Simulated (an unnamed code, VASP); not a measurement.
**LiCuAuO2: VASP beside the unnamed code**

INCAR

```
SYSTEM = LiCuAuO2
  ALGO = Normal
  EDIFF = 1E-7
  ENCUT = 520
  GGA = PE
  ISIF = 2
  ISMEAR = -1
  LASPH = .TRUE.
  LCHARG = .FALSE.
  LREAL = .FALSE.
  LWAVE = .FALSE.
  NBANDS = 26
  NELM = 80
  PREC = Accurate
  SIGMA = 0.05
```

KPOINTS

```
k-points
0
G
  9 9 4
  0 0 0
```

The input POSCAR:

```
LiCuAuO2
1.0
    2.7968677129     -1.6335160352      0.0000000000
    2.7968677129      1.6335160352      0.0000000000
   -2.0102408036      0.0000000000      7.1890792316
Au Cu O Li
1 1 2 1
Direct
    0.9837460000      0.9837460000      0.9482990000
    0.5381130000      0.5381130000      0.6386720000
    0.8780830000      0.8780830000      0.6511660000
    0.0804940000      0.0804940000      0.2214780000
    0.4258140000      0.4258140000      0.2487190000
```

The input input.yaml:

```yaml
crystal:
  lattice:
    - [2.7968677129, -1.6335160352, 0.0]
    - [2.7968677129, 1.6335160352, 0.0]
    - [-2.0102408036, 0.0, 7.1890792316]
  atoms:
    - { symbol: Au, position: [0.983746, 0.983746, 0.948299] }
    - { symbol: Cu, position: [0.538113, 0.538113, 0.638672] }
    - { symbol: O, position: [0.878083, 0.878083, 0.651166] }
    - { symbol: O, position: [0.080494, 0.080494, 0.221478] }
    - { symbol: Li, position: [0.425814, 0.425814, 0.248719] }
hamiltonian:
  xc: pbe
  pseudopotentials: { kind: paw }
kpoints:
  mp_grid: { grid: [9, 9, 4] }
scf:
  occupations: { method: fermi_dirac, width: 0.05 }
output:
  forces: true
  stress: true
  eigenvalues: true
```

Change from the starting cell: volume scaled by 0.96.

Alike in both runs: task single point; functional PBE; k mesh 9 × 9 × 4; occupations fermi-dirac, width 0.05 eV; no spin polarisation.

```csv
,VASP,unnamed code
version,VASP 6.6.1,unnamed code
potentials or method,"VASP PAW PBE potentials, release 64 (Au, Cu, O, Li_sv)",unnamed-code PAW
plane-wave cutoff (eV),520,420
valence electrons in the cell,37,53
```

|  | VASP | unnamed code | unnamed code less VASP |
| --- | --- | --- | --- |
| gap on the k mesh at the Fermi level (eV) | none | none | - |
| rms of the force components (eV/Å) | 0.068 | 0.051 | -0.0167 |

Atom by atom the forces differ by 0.029 eV/Å (rms over components). A gap of «none» marks a metal or a gap that the smearing closes. The two sets of potentials don't hold the same shells in valence.

Caveats: an odd number of electrons without spin polarisation forces a metal; a magnetic or distorted state may lie lower; the run has no spin polarisation; semilocal functionals often make such compounds metallic where correlation or magnetic order opens a gap, which also shifts bond lengths. Spin-orbit coupling is left out, which matters for the levels of Au.

How long it took:

- unnamed code: 11 s of wall time on 2 threads of an Arm Neoverse V1, started by `dft run input.yaml --threads 2 --pin off --max-ram 5120MiB --backend cpu --events-out ev --progress --plain --runs-dir out`.

Each time is that of a single run on a host shared with other jobs, which can slow it. A time includes anything else that the run computed. The unnamed code was a development build. These times show the scale of the cost.
